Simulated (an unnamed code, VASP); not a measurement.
# Cross-check of Si3NiP4 between VASP and the unnamed code

Wanted: the spread between two codes on one cell, functional and k mesh. The cell is taken from a series of runs on this material, whose earlier steps may have relaxed, scaled, displaced or heated it; both programs get it as it stands.

Main program and level: unnamed code; plane waves, with VASP 6.6.1 beside it; PBEsol.

### 1. The structure

The structure is tetragonal, space group I-42m (No. 121). The conventional cell has a = 5.160 Å, b = 5.160 Å, c = 10.350 Å, α = 90.00°, β = 90.00°, γ = 90.00°. Nearest to Si lie 4 P at 2.24 Å. Nearest to Si lie 4 P at 2.28 Å. Nearest to Ni lie 4 P at 2.16 Å. P has 1 Ni at 2.16 Å and 3 Si at 2.24 to 2.28 Å nearest. Farther neighbours are not listed.

Structure file:

```cif
data_structure
_symmetry_space_group_name_H-M 'P 1'
_symmetry_Int_Tables_number 1
_cell_length_a 6.3319
_cell_length_b 6.3319
_cell_length_c 6.3319
_cell_angle_alpha 131.911
_cell_angle_beta 131.911
_cell_angle_gamma 70.370
_cell_volume 137.78
loop_
_atom_site_label
_atom_site_type_symbol
_atom_site_fract_x
_atom_site_fract_y
_atom_site_fract_z
_atom_site_occupancy
Si1 Si 0.50000 0.50000 0.00000 1
Si2 Si 0.25000 0.75000 0.50000 1
Si3 Si 0.75000 0.25000 0.50000 1
Ni4 Ni 0.00000 0.00000 0.00000 1
P5 P 0.63860 0.12420 0.00000 1
P6 P 0.87580 0.87580 0.51440 1
P7 P 0.12420 0.63860 0.00000 1
P8 P 0.36140 0.36140 0.48560 1
```

### 2. VASP: relaxation of cell and atoms, PBEsol

The relaxed volume is the usual yardstick between codes: in a stiff, nearly cubic crystal its relative difference is about their pressure difference at one cell divided by the bulk modulus.

Lines of VASP's logs that name or quote its potential files are left out.

Input file INCAR:

```
SYSTEM = Si3NiP4
PREC = Accurate
ENCUT = 600
EDIFF = 1E-07
NELM = 120
ISMEAR = 0
SIGMA = 0.01
LREAL = .FALSE.
ALGO = Normal
GGA = PS
NBANDS = 29
LASPH = .TRUE.
LORBIT = 11
LWAVE = .FALSE.
LCHARG = .FALSE.
ISIF = 3
IBRION = 2
NSW = 80
EDIFFG = -0.005
GGA_COMPAT = .FALSE.
NELMIN = 4
EFERMI = MIDGAP
KPAR = 2
```

Input file POSCAR:

```
Si3NiP4
1.0
   -2.5799000000      2.5799000000      5.1750000000
    2.5799000000     -2.5799000000      5.1750000000
    2.5799000000      2.5799000000     -5.1750000000
Si Ni P
3 1 4
Direct
    0.5000000000      0.5000000000      0.0000000000
    0.2500000000      0.7500000000      0.5000000000
    0.7500000000      0.2500000000      0.5000000000
    0.0000000000      0.0000000000      0.0000000000
    0.6386000853      0.1241999147      0.0000000000
    0.8758000853      0.8758000853      0.5144001705
    0.1241999147      0.6386000853      0.0000000000
    0.3613999147      0.3613999147      0.4855998295
```

Input file KPOINTS:

```
Automatic mesh
0
Gamma
8 8 8
0 0 0
```

PAW data sets: Si, Ni and P (PBE family, release 64).

The run is started by

```
> mpirun -np 2 vasp_std
```

Numbers of over 12 decimals in the logs are rounded to 6 here.

Output:

```text
[banner, memory and clock lines left out]
running    2 mpi-ranks, on    1 nodes
 distrk:  each k-point on    1 cores,    2 groups
 distr:  one band on    1 cores,    1 groups

 POSCAR found type information on POSCAR SiNiP
 POSCAR found :  3 types and       8 ions
|                                                                             |
|               ----> ADVICE to this user running VASP <----                  |
|                                                                             |
|     You enforced a specific xc type in the INCAR file but a different       |
|     [... a line on the potential file left out ...]
|     I HOPE YOU KNOW WHAT YOU ARE DOING!                                     |
|                                                                             |

 LDA part: xc-table for (Slater+PW92), standard interpolation
 POSCAR, INCAR and KPOINTS ok, starting setup
 FFT: planning ... GRIDC
 FFT: planning ... GRID_SOFT
 FFT: planning ... GRID
 WAVECAR not read
 entering main loop
       N       E                     dE             d eps       ncg     rms          rms(c)
DAV:   1     0.234377030857E+03    0.23438E+03   -0.18720E+04  3422   0.146E+03
DAV:   2    -0.247552871995E+02   -0.25913E+03   -0.24687E+03  3592   0.285E+02
DAV:   3    -0.498140140138E+02   -0.25059E+02   -0.24448E+02  4370   0.935E+01
DAV:   4    -0.507131323468E+02   -0.89912E+00   -0.89209E+00  4507   0.176E+01
DAV:   5    -0.507402420212E+02   -0.27110E-01   -0.27081E-01  4745   0.303E+00    0.177E+01
DAV:   6    -0.557908403820E+02   -0.50506E+01   -0.96921E+01  4334   0.117E+02    0.260E+01
DAV:   7    -0.488488973238E+02    0.69419E+01   -0.18047E+01  4271   0.949E+01    0.922E+00
DAV:   8    -0.491676621092E+02   -0.31876E+00   -0.15044E+01  5187   0.458E+01    0.877E+00
DAV:   9    -0.486968899485E+02    0.47077E+00   -0.52822E+00  5170   0.239E+01    0.167E+00
DAV:  10    -0.486948013912E+02    0.20886E-02   -0.10905E-01  4542   0.240E+00    0.119E+00
DAV:  11    -0.486838925420E+02    0.10909E-01   -0.39431E-02  5113   0.243E+00    0.395E-01
DAV:  12    -0.486836862601E+02    0.20628E-03   -0.81052E-03  5293   0.630E-01    0.108E-01
DAV:  13    -0.486836504797E+02    0.35780E-04   -0.38324E-04  4279   0.125E-01    0.676E-02
DAV:  14    -0.486836534113E+02   -0.29316E-05   -0.39824E-05  4632   0.471E-02    0.478E-02
DAV:  15    -0.486836461151E+02    0.72963E-05   -0.27188E-05  5065   0.502E-02    0.149E-02
DAV:  16    -0.486836462563E+02   -0.14119E-06   -0.30578E-06  4054   0.970E-03    0.113E-02
DAV:  17    -0.486836450718E+02    0.11844E-05   -0.25591E-06  4506   0.195E-02    0.418E-03
DAV:  18    -0.486836448942E+02    0.17762E-06   -0.82650E-07  3904   0.916E-03    0.105E-03
DAV:  19    -0.486836449004E+02   -0.61582E-08   -0.11360E-07  2580   0.212E-03
   1 F= -.48683645E+02 E0= -.48683645E+02  d E =-.486836E+02
[...]
2 F= -.48690622E+02 E0= -.48690622E+02  d E =-.697697E-02
[...]
3 F= -.48691007E+02 E0= -.48691007E+02  d E =-.736178E-02
[...]
4 F= -.48691004E+02 E0= -.48691004E+02  d E =-.735903E-02
[...]
5 F= -.48691025E+02 E0= -.48691025E+02  d E =-.209715E-04
[...]
6 F= -.48691031E+02 E0= -.48691031E+02  d E =-.268227E-04
[...]
7 F= -.48691031E+02 E0= -.48691031E+02  d E =-.267766E-04
 curvature:  -0.33 expect dE=-0.281E-05 dE for cont linesearch -0.467E-09
 trial: gam= 0.08554 g(F)=  0.675E-05 g(S)=  0.175E-05 ort =-0.306E-06 (trialstep = 0.978E+00)
 search vector abs. value=  0.893E-05
 bond charge predicted
       N       E                     dE             d eps       ncg     rms          rms(c)
DAV:   1    -0.486910366593E+02   -0.58910E-05   -0.21820E-04  4095   0.970E-02    0.181E-02
DAV:   2    -0.486910534538E+02   -0.16795E-04   -0.21319E-04  5237   0.184E-01    0.412E-02
DAV:   3    -0.486910353762E+02    0.18078E-04   -0.11800E-04  4639   0.145E-01    0.382E-03
DAV:   4    -0.486910355064E+02   -0.13015E-06   -0.33260E-06  3932   0.823E-03    0.276E-03
DAV:   5    -0.486910353964E+02    0.10999E-06   -0.34169E-07  2655   0.740E-03    0.856E-04
DAV:   6    -0.486910353415E+02    0.54930E-07   -0.70234E-08  2016   0.226E-03
   8 F= -.48691035E+02 E0= -.48691035E+02  d E =-.463174E-05
 trial-energy change:   -0.000005  1 .order   -0.000005   -0.000008   -0.000002
 step:   1.2493(harm=  1.2493)  dis= 0.00024  next Energy=   -48.691036 (dE=-0.529E-05)
 reached required accuracy - stopping structural energy minimisation
```

Hardware: 2 MPI ranks of Intel Xeon Platinum 8488C (Sapphire Rapids), shared host.

OUTCAR, selected parts (step 2):

```text
ion  position               nearest neighbor table
   1  0.500  0.500  0.000-   8 2.24   6 2.24   7 2.24   5 2.24
   2  0.250  0.750  0.500-   6 2.28   5 2.28   7 2.28   8 2.28
   3  0.750  0.250  0.500-   6 2.28   7 2.28   5 2.28   8 2.28
   4  0.000  0.000  0.000-   5 2.16   7 2.16   8 2.16   6 2.16
   5  0.639  0.124  0.000-   4 2.16   1 2.24   3 2.28   2 2.28
   6  0.876  0.876  0.514-   4 2.16   1 2.24   2 2.28   3 2.28
   7  0.124  0.639  0.000-   4 2.16   1 2.24   2 2.28   3 2.28
   8  0.361  0.361  0.486-   4 2.16   1 2.24   3 2.28   2 2.28

  LATTYP: Found a body centered tetragonal cell.
 ALAT       =     5.1598000000
 C/A-ratio  =     2.0058917012

 Subroutine GETGRP returns: Found  8 space group operations
 (whereof  8 operations were pure point group operations)

The static configuration has the point symmetry D_2d.

 Found     59 irreducible k-points:

   k-points           NKPTS =     59   k-points in BZ     NKDIM =     59   number of bands    NBANDS=     29

   dimension x,y,z NGX =    54 NGY =   54 NGZ =   54
   dimension x,y,z NGXF=   108 NGYF=  108 NGZF=  108

   ENCUT  =  600.0 eV  44.10 Ry    6.64 a.u.  12.65 12.65 12.65*2*pi/ulx,y,z

   NELECT =      42.0000    total number of electrons

 k-points in reciprocal lattice and weights: Automatic mesh
   0.00000000  0.00000000  0.00000000       0.002
   0.12500000 -0.00000000  0.00000000       0.016
   0.25000000 -0.00000000  0.00000000       0.016
   0.37500000  0.00000000  0.00000000       0.016
   0.50000000 -0.00000000  0.00000000       0.008
   0.12500000  0.12500000  0.00000000       0.016
   0.25000000  0.12500000  0.00000000       0.031
   0.37500000  0.12500000  0.00000000       0.031
   0.50000000  0.12500000  0.00000000       0.031
[...]
-0.37500000 -0.37500000  0.37500000       0.004
   0.50000000  0.50000000  0.50000000       0.002

 average (electrostatic) potential at core
       1 -82.7032       2 -82.8680       3 -82.8680       4 -83.8171       5 -81.6898
       6 -81.6898       7 -81.6898       8 -81.6898

 E-fermi :   7.4606

 k-point     1 :       0.0000    0.0000    0.0000
  band No.  band energies     occupation
    ...
     17       4.9900      2.00000
     18       5.6156      2.00000
     19       6.8995      2.00000
     20       7.3246      2.00000
     21       7.3246      2.00000
     22       7.8059      0.00000
     23       8.0194      0.00000
     24       9.4779      0.00000
     25       9.4779      0.00000
     26       9.5774      0.00000
    ...

 k-point     2 :       0.1250   -0.0000    0.0000
  band No.  band energies     occupation
    ...
     17       5.1010      2.00000
     18       5.5987      2.00000
     19       6.6797      2.00000
     20       6.9930      2.00000
     21       7.1457      2.00000
     22       7.9117      0.00000
     23       8.3679      0.00000
     24       9.3711      0.00000
     25       9.5897      0.00000
     26       9.8322      0.00000
    ...

 k-point     3 :       0.2500   -0.0000    0.0000
  band No.  band energies     occupation
    ...
     17       5.2717      2.00000
     18       5.4854      2.00000
     19       6.3156      2.00000
     20       6.3860      2.00000
     21       6.9742      2.00000
     22       8.5658      0.00000
     23       8.8213      0.00000
     24       9.2197      0.00000
     25       9.2260      0.00000
     26       9.8039      0.00000
    ...

  Total       -0.0021969     -0.0021969      0.0053859      0.0000000      0.0000000      0.0000000
  in kB       -0.0255063     -0.0255063      0.0625319      0.0000000      0.0000000      0.0000000
  external PRESSURE =       0.0038397 kB  Pullay stress =       0.0000000 kB

  energy-cutoff  :      600.00
  volume of cell :      138.00
      direct lattice vectors                 reciprocal lattice vectors
    -2.581657997  2.581657997  5.176179724     0.000000000  0.193673988  0.096596337
     2.581657997 -2.581657997  5.176179724     0.193673988  0.000000000  0.096596337
     2.581657997  2.581657997 -5.176179724     0.193673988  0.193673988  0.000000000

 POSITION                                       TOTAL-FORCE (eV/Angst)
 -----------------------------------------------------------------------------------
      0.00000      0.00000      5.17618         0.000000      0.000000     -0.000000
      2.58166      0.00000      2.58809         0.000000      0.000000     -0.000000
      0.00000      2.58166      2.58809        -0.000000      0.000000     -0.000000
      0.00000     -0.00000      0.00000        -0.000000     -0.000000     -0.000000
     -1.33843      1.33843      3.95165        -0.000866      0.000866     -0.000295
      1.33843      1.33843      6.40071         0.000866      0.000866      0.000295
      1.33843     -1.33843      3.95165         0.000866     -0.000866     -0.000295
      1.24323      1.24323      1.22453        -0.000866     -0.000866      0.000295
 -----------------------------------------------------------------------------------
    total drift:                                0.000001      0.000001      0.000001

  FREE ENERGIE OF THE ION-ELECTRON SYSTEM (eV)
  ---------------------------------------------------
  free  energy   TOTEN  =       -48.6910353415 eV

  energy  without entropy=      -48.6910353415  energy(sigma->0) =      -48.69103534

 reached required accuracy - stopping structural energy minimisation

 total charge
# of ion       s       p       d       tot
------------------------------------------
    1        0.755   0.885   0.000   1.640
    2        0.757   0.856   0.000   1.614
    3        0.757   0.856   0.000   1.614
    4        0.526   0.701   8.501   9.728
    5        1.018   1.505   0.000   2.522
    6        1.018   1.505   0.000   2.522
    7        1.018   1.505   0.000   2.522
    8        1.018   1.505   0.000   2.522
--------------------------------------------------
tot          6.866   9.318   8.501  24.685

[... 3 further parts left out ...]
```

(Continued in part 2 of 2.)

[Lines on the potential files, build, host, timing and source positions are cut from VASP's logs without a mark.]

[Logs are printed without paths, hosts, clocks, repeated set-up lines and the standing remarks that a program may print on its own settings, such as how far it seeks lower states.]

[Hosts, paths, dates, database ids (printed as entryN), source tags and the programs' standing remarks are cut or masked in the printed files.]

[VASP runs that did not converge can be left out without a line of their own.]
